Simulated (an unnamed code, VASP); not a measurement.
**Cross-check of Al2O3 between VASP and the unnamed code**

Aim: how closely do two programs agree when they are given the same cell, functional and k mesh? The cell is taken from a series of runs on this material, whose earlier steps may have relaxed, scaled, displaced or heated it; both programs get it as it stands.

Program: the unnamed code. Level of theory: plane waves, with VASP 6.6.1 beside it; PBEsol. Results are calculated unless marked as measured.

## Step 1: Starting point

The structure is orthorhombic, space group Pnnm (No. 58). The conventional cell has a = 4.666 Å, b = 9.664 Å, c = 3.003 Å, α = 90.00°, β = 90.00°, γ = 90.00°. Nearest to Al lie 4 O at 1.68 to 1.81 Å. Nearest to O lie 3 Al at 1.80 to 1.81 Å. Nearest to O lie 2 Al at 1.68 Å. Farther neighbours and most contacts between anions are not listed.

Structure file:

```cif
data_structure
_symmetry_space_group_name_H-M 'P 1'
_symmetry_Int_Tables_number 1
_cell_length_a 4.6660
_cell_length_b 9.6644
_cell_length_c 3.0030
_cell_angle_alpha 90.000
_cell_angle_beta 90.000
_cell_angle_gamma 90.000
_cell_volume 135.42
loop_
_atom_site_label
_atom_site_type_symbol
_atom_site_fract_x
_atom_site_fract_y
_atom_site_fract_z
_atom_site_occupancy
Al1 Al 0.42556 0.33008 0.50000 1
Al2 Al 0.57444 0.66992 0.50000 1
Al3 Al 0.92556 0.16992 0.00000 1
Al4 Al 0.07444 0.83008 0.00000 1
O5 O 0.74657 0.22560 0.50000 1
O6 O 0.00000 0.00000 0.00000 1
O7 O 0.75343 0.72560 0.00000 1
O8 O 0.24657 0.27440 0.00000 1
O9 O 0.25343 0.77440 0.50000 1
O10 O 0.50000 0.50000 0.50000 1
```

## Step 2: VASP: zone-centre phonons, PBEsol

Second derivatives magnify differences that forces hide, and they need a tight electronic threshold.

Lines of VASP's logs that name or quote its potential files are left out.

INCAR

```
SYSTEM = Al2O3
PREC = Accurate
ENCUT = 600
EDIFF = 1E-08
NELM = 120
ISMEAR = 0
SIGMA = 0.01
LREAL = .FALSE.
ALGO = Normal
GGA = PS
NBANDS = 34
LORBIT = 11
LWAVE = .FALSE.
LCHARG = .FALSE.
ISIF = 2
IBRION = 8
LEPSILON = .TRUE.
LASPH = .TRUE.
GGA_COMPAT = .FALSE.
EFERMI = MIDGAP
KPAR = 2
```

POSCAR

```
Al2O3
1.0
    4.6659937952      0.0000000000      0.0000000000
    0.0000000000      9.6643623695      0.0000000000
    0.0000000000      0.0000000000      3.0030125363
Al O
4 6
Direct
    0.4255566704      0.3300809558      0.5000000000
    0.5744433296      0.6699190442      0.5000000000
    0.9255566704      0.1699190442      0.0000000000
    0.0744433296      0.8300809558      0.0000000000
    0.7465715667      0.2255973338      0.5000000000
    0.0000000000      0.0000000000      0.0000000000
    0.7534284333      0.7255973338      0.0000000000
    0.2465715667      0.2744026662      0.0000000000
    0.2534284333      0.7744026662      0.5000000000
    0.5000000000      0.5000000000      0.5000000000
```

KPOINTS

```
Automatic mesh
0
Gamma
4 2 6
0 0 0
```

Potentials, in the order of the species: Al and O (PBE family, release 64).

Run with:

```
> mpirun -np 2 vasp_std
```

Numbers of over 12 decimals in the logs are rounded to 6 here.

The program printed:

```text
[banner, memory and clock lines left out]
running    2 mpi-ranks, on    1 nodes
 distrk:  each k-point on    1 cores,    2 groups
 distr:  one band on    1 cores,    1 groups

 POSCAR found type information on POSCAR AlO
 POSCAR found :  2 types and      10 ions
|                                                                             |
|               ----> ADVICE to this user running VASP <----                  |
|                                                                             |
|     You enforced a specific xc type in the INCAR file but a different       |
|     [... a line on the potential file left out ...]
|     I HOPE YOU KNOW WHAT YOU ARE DOING!                                     |
|                                                                             |

 LDA part: xc-table for (Slater+PW92), standard interpolation
 POSCAR, INCAR and KPOINTS ok, starting setup
 FFT: planning ... GRIDC
 FFT: planning ... GRID_SOFT
 FFT: planning ... GRID
 WAVECAR not read
 entering main loop
       N       E                     dE             d eps       ncg     rms          rms(c)
DAV:   1     0.276943200647E+03    0.27694E+03   -0.25018E+04  1632   0.142E+03
DAV:   2    -0.650053341212E+02   -0.34195E+03   -0.32698E+03  2168   0.289E+02
DAV:   3    -0.877486778955E+02   -0.22743E+02   -0.22630E+02  2054   0.795E+01
DAV:   4    -0.880177513483E+02   -0.26907E+00   -0.26886E+00  1982   0.964E+00
DAV:   5    -0.880219519617E+02   -0.42006E-02   -0.41994E-02  2008   0.120E+00    0.194E+01
DAV:   6    -0.772050114315E+02    0.10817E+02   -0.42402E+01  1866   0.335E+01    0.739E+00
DAV:   7    -0.770737223361E+02    0.13129E+00   -0.85414E-01  1790   0.503E+00    0.391E+00
DAV:   8    -0.769873882508E+02    0.86334E-01   -0.10915E-01  2028   0.252E+00    0.108E+00
DAV:   9    -0.769919687577E+02   -0.45805E-02   -0.29819E-02  1874   0.125E+00    0.317E-01
DAV:  10    -0.769958362907E+02   -0.38675E-02   -0.41977E-03  1760   0.338E-01    0.221E-01
DAV:  11    -0.769983377374E+02   -0.25014E-02   -0.25652E-03  1774   0.286E-01    0.552E-02
DAV:  12    -0.769984432472E+02   -0.10551E-03   -0.30406E-04  1968   0.111E-01    0.191E-02
DAV:  13    -0.769985246370E+02   -0.81390E-04   -0.14455E-04  1728   0.641E-02    0.165E-02
DAV:  14    -0.769985302600E+02   -0.56230E-05   -0.32061E-05  1892   0.327E-02    0.211E-03
DAV:  15    -0.769985306427E+02   -0.38261E-06   -0.13637E-06  1938   0.678E-03    0.104E-03
DAV:  16    -0.769985307116E+02   -0.68962E-07   -0.14014E-07  1824   0.192E-03    0.629E-04
DAV:  17    -0.769985307110E+02    0.61345E-09   -0.13359E-08  1416   0.679E-04
   1 F= -.76998531E+02 E0= -.76998531E+02  d E =0.000000E+00
 Linear response reoptimize wavefunctions to high precision
DAV:   1    -0.769985307096E+02    0.14384E-08   -0.11542E-08  1830   0.589E-04
DAV:   2    -0.769985307096E+02   -0.47294E-10   -0.18885E-10   978   0.853E-05
 Linear response G [H, r] |phi>, progress :
  Direction:   1
       N       E                     dE             d eps       ncg     rms
RMM:   1    -0.177398784347E+03   -0.17740E+03    0.21314E+02  3549   0.894E+01
RMM:   2    -0.172424650210E+03    0.49741E+01   -0.81740E+00  2779   0.149E+01
RMM:   3    -0.172503150141E+03   -0.78500E-01   -0.18017E-01  2932   0.201E+00
RMM:   4    -0.172506247475E+03   -0.30973E-02   -0.41006E-03  3028   0.309E-01
RMM:   5    -0.172506312933E+03   -0.65459E-04   -0.33593E-04  3069   0.619E-02
RMM:   6    -0.172506318649E+03   -0.57158E-05   -0.19772E-04  3080   0.170E-02
RMM:   7    -0.172506320775E+03   -0.21261E-05   -0.21240E-04  3100   0.901E-03
RMM:   8    -0.172506321682E+03   -0.90656E-06   -0.22096E-04  3103   0.755E-03
RMM:   9    -0.172506323918E+03   -0.22360E-05   -0.24249E-04  2939   0.730E-03
RMM:  10    -0.172506318030E+03    0.58882E-05   -0.13474E-04  2646   0.726E-03
RMM:  11    -0.172506321278E+03   -0.32486E-05   -0.12178E-04  2580   0.721E-03
 Linear response G [H, r] |phi>, progress :
  Direction:   2
       N       E                     dE             d eps       ncg     rms
RMM:   1    -0.180067092050E+03   -0.18007E+03    0.18293E+02  3625   0.891E+01
RMM:   2    -0.172653284971E+03    0.74138E+01   -0.90417E+00  2695   0.162E+01
RMM:   3    -0.172727650183E+03   -0.74365E-01   -0.18634E-01  2849   0.216E+00
RMM:   4    -0.172730593710E+03   -0.29435E-02   -0.37780E-03  2972   0.323E-01
RMM:   5    -0.172730643404E+03   -0.49694E-04   -0.23766E-04  3029   0.634E-02
RMM:   6    -0.172730646733E+03   -0.33287E-05   -0.10030E-04  3063   0.173E-02
RMM:   7    -0.172730646942E+03   -0.20915E-06   -0.96424E-05  3077   0.897E-03
RMM:   8    -0.172730646984E+03   -0.42124E-07   -0.96349E-05  3067   0.745E-03
RMM:   9    -0.172730647272E+03   -0.28821E-06   -0.97602E-05  2963   0.718E-03
RMM:  10    -0.172730647494E+03   -0.22127E-06   -0.85509E-05  2601   0.711E-03
[...]
Degree of freedom:   4/  9
       N       E                     dE             d eps       ncg     rms          rms(c)
RMM:   1    -0.375498255240E+00   -0.37550E+00    0.42898E-01  3103   0.281E+00
RMM:   2    -0.372073027787E+00    0.34252E-02   -0.61006E-03  2721   0.362E-01    0.177E-01
RMM:   3    -0.372972590693E+00   -0.89956E-03   -0.14023E-03  2611   0.161E-01    0.880E-02
RMM:   4    -0.374801399798E+00   -0.18288E-02   -0.14298E-03  2775   0.144E-01    0.200E-02
[...]
RMM:   1    -0.360885212668E+00   -0.36089E+00    0.45378E-01  3616   0.278E+00
RMM:   2    -0.358737872118E+00    0.21473E-02   -0.52518E-03  3083   0.337E-01    0.180E-01
RMM:   3    -0.359989285244E+00   -0.12514E-02   -0.10349E-03  2806   0.144E-01    0.923E-02
RMM:   4    -0.362198015519E+00   -0.22087E-02   -0.10277E-03  2856   0.137E-01    0.205E-02
RMM:   5    -0.362172280741E+00    0.25735E-04   -0.31478E-05  3244   0.267E-02    0.237E-03
RMM:   6    -0.362182224278E+00   -0.99435E-05   -0.21194E-07  3438   0.399E-03    0.157E-03
RMM:   7    -0.362179916912E+00    0.23074E-05   -0.13065E-07  3420   0.121E-03    0.203E-04
RMM:   8    -0.362183411625E+00   -0.34947E-05   -0.43000E-08  3338   0.382E-04    0.711E-05
RMM:   9    -0.362183166259E+00    0.24537E-06   -0.37615E-08  3498   0.231E-04    0.168E-05
RMM:  10    -0.362183392550E+00   -0.22629E-06   -0.33277E-08  3552   0.179E-04    0.643E-06
RMM:  11    -0.362183349757E+00    0.42793E-07   -0.37451E-08  3586   0.168E-04    0.135E-06
RMM:  12    -0.362183357653E+00   -0.78962E-08   -0.89742E-08  3487   0.164E-04    0.612E-07
 first order change of Fermi-energy   0.52195E-04
 force on displaced ion       5 direction 3 :   0.007  -0.005 -18.937
 Born effective charge ion    5 direction 3 :   0.000  -0.000  -1.988
 Linear response progress:
  Degree of freedom:   7/  9
       N       E                     dE             d eps       ncg     rms          rms(c)
RMM:   1    -0.374976975992E+00   -0.37498E+00    0.25854E-01  3037   0.222E+00
RMM:   2    -0.369508633796E+00    0.54683E-02   -0.62024E-03  2669   0.284E-01    0.133E-01
RMM:   3    -0.370502019820E+00   -0.99339E-03   -0.96576E-04  2644   0.115E-01    0.656E-02
RMM:   4    -0.372055582003E+00   -0.15536E-02   -0.99591E-04  2730   0.108E-01    0.148E-02
RMM:   5    -0.372016680195E+00    0.38902E-04   -0.30462E-05  2881   0.209E-02    0.441E-03
RMM:   6    -0.371991660557E+00    0.25020E-04   -0.15143E-06  2930   0.516E-03    0.178E-03
RMM:   7    -0.371999311663E+00   -0.76511E-05   -0.58699E-07  2805   0.240E-03    0.574E-04
RMM:   8    -0.371987388198E+00    0.11923E-04   -0.29227E-07  2918   0.994E-04    0.205E-04
RMM:   9    -0.371988261430E+00   -0.87323E-06   -0.11365E-07  2956   0.472E-04    0.113E-04
RMM:  10    -0.371989193454E+00   -0.93202E-06   -0.45664E-08  3073   0.224E-04    0.370E-05
RMM:  11    -0.371989614871E+00   -0.42142E-06   -0.43693E-08  3073   0.179E-04    0.147E-05
RMM:  12    -0.371989390973E+00    0.22390E-06   -0.40270E-08  2943   0.156E-04    0.572E-06
RMM:  13    -0.371989423764E+00   -0.32791E-07   -0.35391E-08  3132   0.143E-04    0.155E-06
RMM:  14    -0.371989414540E+00    0.92237E-08   -0.19337E-08  3119   0.137E-04    0.647E-07
 first order change of Fermi-energy   0.24658E-03
 force on displaced ion       6 direction 1 :  -4.956  11.104   0.000
 Born effective charge ion    6 direction 1 :  -1.140   0.245   0.000
 Linear response progress:
  Degree of freedom:   8/  9
       N       E                     dE             d eps       ncg     rms          rms(c)
RMM:   1    -0.389923185758E+00   -0.38992E+00    0.50492E-01  3114   0.247E+00
RMM:   2    -0.386640412666E+00    0.32828E-02   -0.84025E-03  2626   0.325E-01    0.243E-01
RMM:   3    -0.386589565774E+00    0.50847E-04   -0.31990E-03  2591   0.206E-01    0.117E-01
RMM:   4    -0.388456737360E+00   -0.18672E-02   -0.39253E-03  2872   0.189E-01    0.256E-02
RMM:   5    -0.387884586836E+00    0.57215E-03   -0.18206E-04  2902   0.460E-02    0.961E-03
RMM:   6    -0.387930507194E+00   -0.45920E-04   -0.47648E-05  3000   0.131E-02    0.749E-03
RMM:   7    -0.387893322513E+00    0.37185E-04   -0.42853E-05  2976   0.119E-02    0.183E-03
RMM:   8    -0.387879753190E+00    0.13569E-04   -0.11769E-05  2981   0.259E-03    0.899E-04
RMM:   9    -0.387885324751E+00   -0.55716E-05   -0.61042E-06  2935   0.115E-03    0.237E-04
RMM:  10    -0.387883569151E+00    0.17556E-05   -0.44617E-06  2986   0.483E-04    0.858E-05
RMM:  11    -0.387884235561E+00   -0.66641E-06   -0.45032E-06  2992   0.299E-04    0.259E-05
RMM:  12    -0.387884150418E+00    0.85142E-07   -0.41876E-06  3002   0.228E-04    0.118E-05
RMM:  13    -0.387884160803E+00   -0.10385E-07   -0.49257E-06  3069   0.199E-04    0.249E-06
RMM:  14    -0.387884156727E+00    0.40761E-08   -0.35707E-06  3176   0.185E-04    0.171E-06
RMM:  15    -0.387884125233E+00    0.31494E-07   -0.46693E-06  3007   0.184E-04    0.436E-07
RMM:  16    -0.387884122034E+00    0.31987E-08   -0.37669E-06  2842   0.183E-04    0.179E-07
RMM:  17    -0.387884065749E+00    0.56285E-07   -0.33215E-06  2658   0.182E-04    0.106E-07
RMM:  18    -0.387884058604E+00    0.71445E-08   -0.31981E-06  2698   0.182E-04    0.530E-08
 first order change of Fermi-energy  -0.70713E-05
 force on displaced ion       6 direction 2 :  11.104 -56.349   0.000
 Born effective charge ion    6 direction 2 :   0.161  -2.496   0.000
 Linear response progress:
  Degree of freedom:   9/  9
       N       E                     dE             d eps       ncg     rms          rms(c)
RMM:   1    -0.358143611669E+00   -0.35814E+00    0.27270E-01  2916   0.219E+00
RMM:   2    -0.356114653192E+00    0.20290E-02   -0.58802E-03  2595   0.240E-01    0.122E-01
RMM:   3    -0.357436656240E+00   -0.13220E-02   -0.60491E-04  2456   0.912E-02    0.625E-02
RMM:   4    -0.359195366474E+00   -0.17587E-02   -0.50399E-04  2514   0.844E-02    0.163E-02
RMM:   5    -0.359303839364E+00   -0.10847E-03   -0.16700E-05  2775   0.166E-02    0.180E-03
RMM:   6    -0.359281104070E+00    0.22735E-04   -0.42936E-07  2906   0.285E-03    0.839E-04
RMM:   7    -0.359287680773E+00   -0.65767E-05   -0.83148E-08  2805   0.104E-03    0.150E-04
RMM:   8    -0.359283602741E+00    0.40780E-05   -0.42159E-08  2823   0.303E-04    0.464E-05
RMM:   9    -0.359283988551E+00   -0.38581E-06   -0.40081E-08  2813   0.199E-04    0.119E-05
RMM:  10    -0.359284217695E+00   -0.22914E-06   -0.53291E-08  2927   0.137E-04    0.448E-06
RMM:  11    -0.359284144011E+00    0.73684E-07   -0.66075E-08  3044   0.126E-04    0.104E-06
RMM:  12    -0.359284129537E+00    0.14474E-07   -0.95156E-08  2822   0.121E-04    0.411E-07
RMM:  13    -0.359284132937E+00   -0.34006E-08   -0.60414E-08  2733   0.120E-04    0.126E-07
 first order change of Fermi-energy   0.37646E-03
 force on displaced ion       6 direction 3 :  -0.000   0.000  -0.629
 Born effective charge ion    6 direction 3 :   0.000   0.000  -1.455
 Born effective charges drift removed
 Linear response finished
```

[end of part 1 of 3]

[Lines on the potential files, build, host, timing and source positions are cut from VASP's logs without a mark.]

[Logs are printed without paths, hosts, clocks, repeated set-up lines and the standing remarks that a program may print on its own settings, such as how far it seeks lower states.]

[Hosts, paths, dates, database ids (printed as entryN), source tags and the programs' standing remarks are cut or masked in the printed files.]

[VASP runs that did not converge can be left out without a line of their own.]
